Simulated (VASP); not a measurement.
# HfPt (Pm-3m) in VASP: further runs

Runs on HfPt. Level: PBE. Tasks: single point, relaxation of cell and atoms.

Everything below comes from runs of VASP 6.6.1. Logs are shortened: lines on timing, memory, paths and dates and some standing lists are left out, and cuts for length are marked.

**1. The structure**

Symmetry: Pm-3m, No. 221, cubic system. Conventional cell: a = 3.336 Å, b = 3.336 Å, c = 3.336 Å, α = 90.00°, β = 90.00°, γ = 90.00°. Hf (site symmetry m-3m) has 8 Pt at 2.89 Å as nearest neighbours. Around Pt (site symmetry m-3m) lie 8 Hf at 2.89 Å.

**2. Single point, PBE**

INCAR

```
SYSTEM = HfPt
  ALGO = Fast
  EDIFF = 1E-6
  ENCUT = 520
  GGA = PE
  ISIF = 2
  ISMEAR = 0
  LASPH = .True.
  LCHARG = .True.
  LELF = .True.
  LREAL = .False.
  LVHAR = .True.
  LWAVE = .False.
  NBANDS = 17
  NELM = 100
  PREC = Accurate
  SIGMA = 0.1
```

KPOINTS

```
k-points
0
Gamma
  6 6 6
  0 0 0
```

POSCAR

```
HfPt
1.0
    3.3361969092      0.0000000000      0.0000000000
    0.0000000000      3.3361969092      0.0000000000
    0.0000000000      0.0000000000      3.3361969092
Hf Pt
1 1
Direct
    0.0000000000      0.0000000000      0.0000000000
    0.5000000000      0.5000000000      0.5000000000
```

Potentials or basis: VASP PAW PBE potentials, release 64 (Hf_pv, Pt).

Run with:

```console
> cat potpaw_PBE.64/Hf_pv/POTCAR potpaw_PBE.64/Pt/POTCAR > POTCAR
> mpirun -np 1 vasp_std > vasp.out
```

OUTCAR:

```text
SYSTEM = HfPt
   EDIFF = 1E-6
   ENCUT = 520
   GGA = PE
   ISIF = 2
   ISMEAR = 0
   LASPH = .True.
   LREAL = .False.
   NELM = 100
   PREC = Accurate

 ion  position               nearest neighbor table
   1  0.000  0.000  0.000-   2 2.89   2 2.89   2 2.89   2 2.89   2 2.89   2 2.89   2 2.89   2 2.89

   2  0.500  0.500  0.500-   1 2.89   1 2.89   1 2.89   1 2.89   1 2.89   1 2.89   1 2.89   1 2.89

  LATTYP: Found a simple cubic cell.
 ALAT       =     3.3361969092

  Lattice vectors:

 A1 = (   3.3361969092,   0.0000000000,   0.0000000000)
 A2 = (   0.0000000000,   3.3361969092,   0.0000000000)
 A3 = (   0.0000000000,   0.0000000000,   3.3361969092)

Analysis of symmetry for initial positions (statically):
=====================================================================
 Subroutine PRICEL returns:
 Original cell was already a primitive cell.

 Routine SETGRP: Setting up the symmetry group for a
 simple cubic supercell.

 Subroutine GETGRP returns: Found 48 space group operations
 (whereof 48 operations were pure point group operations)
 out of a pool of 48 trial point group operations.

The static configuration has the point symmetry O_h .

Analysis of symmetry for dynamics (positions and initial velocities):
=====================================================================
 Subroutine PRICEL returns:
 Original cell was already a primitive cell.

 Routine SETGRP: Setting up the symmetry group for a
 simple cubic supercell.

 Subroutine GETGRP returns: Found 48 space group operations
 (whereof 48 operations were pure point group operations)
 out of a pool of 48 trial point group operations.

The dynamic configuration has the point symmetry O_h .

 Subroutine INISYM returns: Found 48 space group operations
 (whereof 48 operations are pure point group operations),
 and found     1 'primitive' translations

----------------------------------------------------------------------------------------

                                     Primitive cell

  volume of cell :      37.1326

  direct lattice vectors                    reciprocal lattice vectors
     3.336196909  0.000000000  0.000000000     0.299742499  0.000000000  0.000000000
     0.000000000  3.336196909  0.000000000     0.000000000  0.299742499  0.000000000
     0.000000000  0.000000000  3.336196909     0.000000000  0.000000000  0.299742499

  length of vectors
     3.336196909  3.336196909  3.336196909     0.299742499  0.299742499  0.299742499

  position of ions in fractional coordinates (direct lattice)
     0.000000000  0.000000000  0.000000000
     0.500000000  0.500000000  0.500000000

  ion indices of the primitive-cell ions
   primitive index   ion index
                 1           1
                 2           2

----------------------------------------------------------------------------------------

 KPOINTS: k-points

Automatic generation of k-mesh.
 Grid dimensions read from file:
 generate k-points for:    6    6    6

 Generating k-lattice:

  Cartesian coordinates                     Fractional coordinates (reciprocal lattice)
     0.049957083  0.000000000  0.000000000     0.166666667  0.000000000  0.000000000
     0.000000000  0.049957083  0.000000000     0.000000000  0.166666667  0.000000000
     0.000000000  0.000000000  0.049957083     0.000000000  0.000000000  0.166666667

  Length of vectors
     0.049957083  0.049957083  0.049957083

  Shift w.r.t. Gamma in fractional coordinates (k-lattice)
     0.000000000  0.000000000  0.000000000

 Subroutine IBZKPT returns following result:
 ===========================================

 Found     20 irreducible k-points:

 Following reciprocal coordinates:
            Coordinates               Weight
  0.000000  0.000000  0.000000      1.000000
  0.166667  0.000000  0.000000      6.000000
  0.333333  0.000000  0.000000      6.000000
  0.500000  0.000000  0.000000      3.000000
  0.166667  0.166667  0.000000     12.000000
  0.333333  0.166667  0.000000     24.000000
[... 12 lines left out ...]
  0.500000  0.500000  0.333333      6.000000
  0.500000  0.500000  0.500000      1.000000
   k-points           NKPTS =     20   k-points in BZ     NKDIM =     20   number of bands    NBANDS=     17
   number of dos      NEDOS =    301   number of ions     NIONS =      2
   total plane-waves  NPLWV =  21952
   dimension x,y,z NGX =    28 NGY =   28 NGZ =   28
   dimension x,y,z NGXF=    56 NGYF=   56 NGZF=   56
   ions per type =               1   1
   NGX,Y,Z   is equivalent  to a cutoff of  13.95, 13.95, 13.95 a.u.
   NGXF,Y,Z  is equivalent  to a cutoff of  27.91, 27.91, 27.91 a.u.
 SYSTEM =  HfPt
   PREC   = accura    normal or accurate (medium, high low for compatibility)
   ISTART =      0    job   : 0-new  1-cont  2-samecut
   ICHARG =      2    charge: 1-file 2-atom 10-const
   ISPIN  =      1    spin polarized calculation?
   LNONCOLLINEAR =      F non collinear calculations
   LSORBIT =      F    spin-orbit coupling
   LASPH  =      T    aspherical Exc in radial PAW
   ENCUT  =  520.0 eV  38.22 Ry    6.18 a.u.   6.20  6.20  6.20*2*pi/ulx,y,z
   NELM   =    100;   NELMIN=  2; NELMDL= -5     # of ELM steps
   EDIFF  = 0.1E-05   stopping-criterion for ELM
   LREAL  =      F    real-space projection
   EDIFFG = 0.1E-04   stopping-criterion for IOM
   NSW    =      0    number of steps for IOM
   IBRION =     -1    ionic relax: 0-MD 1-quasi-New 2-CG
   NFREE  =      0    steps in history (QN), initial steepest desc. (CG)
   ISIF   =      2    stress and relaxation
   ISYM   =      2    0-nonsym 1-usesym 2-fastsym
   POTIM  = 0.5000    time-step for ionic-motion
   TEBEG  =    0.0;   TEEND  =   0.0 temperature during run
   PSTRESS=    0.0 pullay stress
   NELECT =      20.0000    total number of electrons
   NUPDOWN=      -1.0000    fix difference up-down
   EMIN   =  10.00;   EMAX   =-10.00  energy-range for DOS
   EFERMI =   0.00;   METHOD = LEGACY
   ISMEAR =     0;   SIGMA  =   0.10  broadening in eV -4-tet -1-fermi 0-gaus
   EFERMI_NEDOS =   21; number of points for ismear=-14 and -15
   IALGO  =     68    algorithm
   IMIX   =      4    mixing-type and parameters
     AMIX     =   0.40;   BMIX     =  1.00
     AMIX_MAG =   1.60;   BMIX_MAG =  1.00
  volume/ion in A,a.u.               =      18.57       125.29
  Fermi-wavevector in a.u.,A,eV,Ry     =   1.331986  2.517089 24.139293  1.774188
  Thomas-Fermi vector in A             =   2.460956
   LORBIT       =      0    0 simple, 1 ext, 2 COOP (PROOUT), +10 PAW based schemes
   GGA     = PE    functional components
   LHFCALC =     F    Hartree Fock is set to
   AEXX    =    0.0000 exact exchange contribution
   IVDW    =     0    specifies the selected vdW correction
   LEPSILON=     F    determine dielectric tensor
   LRPA    =     F    only Hartree local field effects (RPA)
 non-spin polarized calculation
 RMM-DIIS sequential band-by-band and
 Gauss-broadening in eV      SIGMA  =   0.10
  energy-cutoff  :      520.00
  volume of cell :       37.13
 maximum number of plane-waves:      1021
 NGX is ok and might be reduce to    28
   NGX = 13   NGY = 13   NGZ = 13

 number of electron      20.0000000 magnetization

 Free energy of the ion-electron system (eV)
  ---------------------------------------------------
  ext. energy  EPLUGINS =         0.00000000
  ---------------------------------------------------
  free energy    TOTEN  =       -17.92488580 eV

  energy without entropy =      -17.90624368  energy(sigma->0) =      -17.91556474

 E-fermi :   7.9923     XC(G=0): -12.2287

 val. band max:        7.9901282044   @ k =   0.3333   0.3333   0.1667
 cond. band min:       7.9994096478   @ k =   0.5000   0.5000   0.0000
 fundamental gap:      0.0092814434
 Fermi energy:         7.9923425131

 k-point     1 :       0.0000    0.0000    0.0000
  band No.  band energies     occupation
      1     -23.2593      2.00000
      2     -23.2593      2.00000
      3     -23.2593      2.00000
      4      -1.0842      2.00000
      5       2.3735      2.00000
      6       2.3735      2.00000
[... 9 lines left out ...]
     16      14.6577      0.00000
     17      14.6577      0.00000

 k-point     2 :       0.1667    0.0000    0.0000
  band No.  band energies     occupation
      1     -23.3298      2.00000
      2     -23.2554      2.00000
      3     -23.2554      2.00000
      4      -0.5391      2.00000
      5       2.5872      2.00000
      6       2.6984      2.00000
[... 9 lines left out ...]
     16      16.8377      0.00000
     17      16.8377      0.00000

 k-point     3 :       0.3333    0.0000    0.0000
  band No.  band energies     occupation
      1     -23.4678      2.00000
      2     -23.2476      2.00000
      3     -23.2476      2.00000
      4       0.9209      2.00000
      5       3.1202      2.00000
      6       3.2821      2.00000
[... 9 lines left out ...]
     16      20.1900      0.00000
     17      20.1898      0.00000

 k-point     4 :       0.5000    0.0000    0.0000
  band No.  band energies     occupation
      1     -23.5354      2.00000
      2     -23.2436      2.00000
      3     -23.2436      2.00000
      4       2.3220      2.00000
      5       3.1674      2.00000
      6       3.4837      2.00000
[... 9 lines left out ...]
     16      20.2764      0.00000
     17      21.5283      0.00000

 k-point     5 :       0.1667    0.1667    0.0000
  band No.  band energies     occupation
      1     -23.3299      2.00000
      2     -23.3177      2.00000
      3     -23.2508      2.00000
      4      -0.0464      2.00000
      5       2.7868      2.00000
      6       2.9987      2.00000
[... 9 lines left out ...]
     16      15.3323      0.00000
     17      17.8202      0.00000

 k-point     6 :       0.3333    0.1667    0.0000
  band No.  band energies     occupation
      1     -23.4581      2.00000
      2     -23.3116      2.00000
      3     -23.2415      2.00000
      4       1.2126      2.00000
      5       3.0771      2.00000
      6       3.6000      2.00000
[... 9 lines left out ...]
     16      17.4363      0.00000
     17      20.3035      0.00000

 k-point     7 :       0.5000    0.1667    0.0000
  band No.  band energies     occupation
      1     -23.5236      2.00000
      2     -23.3058      2.00000
      3     -23.2368      2.00000
      4       2.3580      2.00000
      5       2.8094      2.00000
      6       3.7075      2.00000
[... 9 lines left out ...]
     16      19.1039      0.00000
     17      19.2281      0.00000

 k-point     8 :       0.3333    0.3333    0.0000
  band No.  band energies     occupation
      1     -23.4439      2.00000
      2     -23.4321      2.00000
      3     -23.2293      2.00000
      4       1.7174      2.00000
      5       2.6586      2.00000
      6       3.8992      2.00000
[... 9 lines left out ...]
     16      15.9543      0.00000
     17      19.0679      0.00000
[... 123 lines left out ...]
      1     -23.4942      2.00000
      2     -23.4236      2.00000
      3     -23.2877      2.00000
      4       2.5416      2.00000
      5       2.5793      2.00000
      6       3.7431      2.00000
[... 9 lines left out ...]
     16      15.8550      0.00000
     17      16.8173      0.00000

 k-point    16 :       0.5000    0.5000    0.1667
  band No.  band energies     occupation
      1     -23.4844      2.00000
      2     -23.4844      2.00000
      3     -23.2817      2.00000
      4       2.3713      2.00000
      5       2.4283      2.00000
      6       3.5943      2.00000
[... 9 lines left out ...]
     16      14.8651      0.00000
     17      15.6667      0.00000

 k-point    17 :       0.3333    0.3333    0.3333
  band No.  band energies     occupation
      1     -23.4207      2.00000
      2     -23.4203      2.00000
      3     -23.4203      2.00000
      4       3.0484      2.00000
      5       3.6837      2.00000
      6       3.6837      2.00000
[... 9 lines left out ...]
     16      17.2479      0.00000
     17      17.6505      0.00000

 k-point    18 :       0.5000    0.3333    0.3333
  band No.  band energies     occupation
      1     -23.4826      2.00000
      2     -23.4164      2.00000
      3     -23.4128      2.00000
      4       3.0151      2.00000
      5       3.4316      2.00000
      6       3.6382      2.00000
[... 9 lines left out ...]
     16      14.3658      0.00000
     17      17.2095      0.00000

 k-point    19 :       0.5000    0.5000    0.3333
  band No.  band energies     occupation
      1     -23.4768      2.00000
      2     -23.4768      2.00000
      3     -23.4100      2.00000
      4       3.1677      2.00000
      5       3.5579      2.00000
      6       3.5579      2.00000
[... 9 lines left out ...]
     16      15.1594      0.00000
     17      15.1594      0.00000

 k-point    20 :       0.5000    0.5000    0.5000
  band No.  band energies     occupation
      1     -23.4730      2.00000
      2     -23.4730      2.00000
      3     -23.4730      2.00000
      4       3.5727      2.00000
      5       3.5727      2.00000
      6       3.5727      2.00000
[... 9 lines left out ...]
     16      16.3021      0.00000
     17      16.3021      0.00000

------------------------ aborting loop because EDIFF is reached ----------------------------------------

  FORCE on cell =-STRESS in cart. coord.  units (eV):
  Direction    XX          YY          ZZ          XY          YZ          ZX
  --------------------------------------------------------------------------------------
  -------------------------------------------------------------------------------------
  Total       -0.2693853     -0.2693853     -0.2693853     -0.0000000     -0.0000000     -0.0000000
  in kB      -11.6233011    -11.6233011    -11.6233011     -0.0000000     -0.0000000     -0.0000000
  external PRESSURE =     -11.6233011 kB  Pullay stress =       0.0000000 kB

 VOLUME and BASIS-vectors are now :
 -----------------------------------------------------------------------------
  energy-cutoff  :      520.00
  volume of cell :       37.13
      direct lattice vectors                 reciprocal lattice vectors
     3.336196909  0.000000000  0.000000000     0.299742499  0.000000000  0.000000000
     0.000000000  3.336196909  0.000000000     0.000000000  0.299742499  0.000000000
     0.000000000  0.000000000  3.336196909     0.000000000  0.000000000  0.299742499

 POSITION                                       TOTAL-FORCE (eV/Angst)
 -----------------------------------------------------------------------------------
      0.00000      0.00000      0.00000         0.000000      0.000000      0.000000
      1.66810      1.66810      1.66810         0.000000      0.000000      0.000000
 -----------------------------------------------------------------------------------
    total drift:                                0.000000      0.000000      0.000000

  FREE ENERGIE OF THE ION-ELECTRON SYSTEM (eV)
  ---------------------------------------------------
  free  energy   TOTEN  =       -17.9248858007 eV

  energy  without entropy=      -17.9062436836  energy(sigma->0) =      -17.91556474
```

Run time: 21 s. Hardware: 1 thread of AMD EPYC 7R43 (Zen 3), shared host; peak memory 0.12 GiB.

What came out:

| Quantity | Value |
| --- | --- |
| Free energy | -17.9249 eV |
| Pressure | -1.2 GPa |
| Band gap on the k mesh | none (metal or under the smearing width) |

Levels at points of the mesh, in eV from the Fermi level:
| k point | band 6 | band 7 | band 8 | band 9 | band 10 | band 11 | band 12 | band 13 | band 14 | band 15 |
| --- | --- | --- | --- | --- | --- | --- | --- | --- | --- | --- |
| (0.00, 0.00, 0.00) | -5.62 | -3.24 | -3.24 | -3.24 | 1.05 | 1.05 | 4.48 | 4.48 | 4.48 | 6.67 |
| (0.50, 0.00, 0.00) | -4.51 | -3.47 | -3.47 | -2.77 | -1.31 | -1.07 | 0.80 | 0.80 | 3.36 | 5.02 |
| (0.50, 0.50, 0.00) | -4.36 | -4.36 | -1.90 | -1.38 | 0.01 | 0.01 | 1.70 | 4.26 | 4.26 | 5.01 |
| (0.50, 0.50, 0.50) | -4.42 | -2.39 | -2.39 | -2.39 | -1.85 | -1.85 | 2.06 | 5.18 | 5.18 | 7.29 |

(Continued in part 2 of 2.)
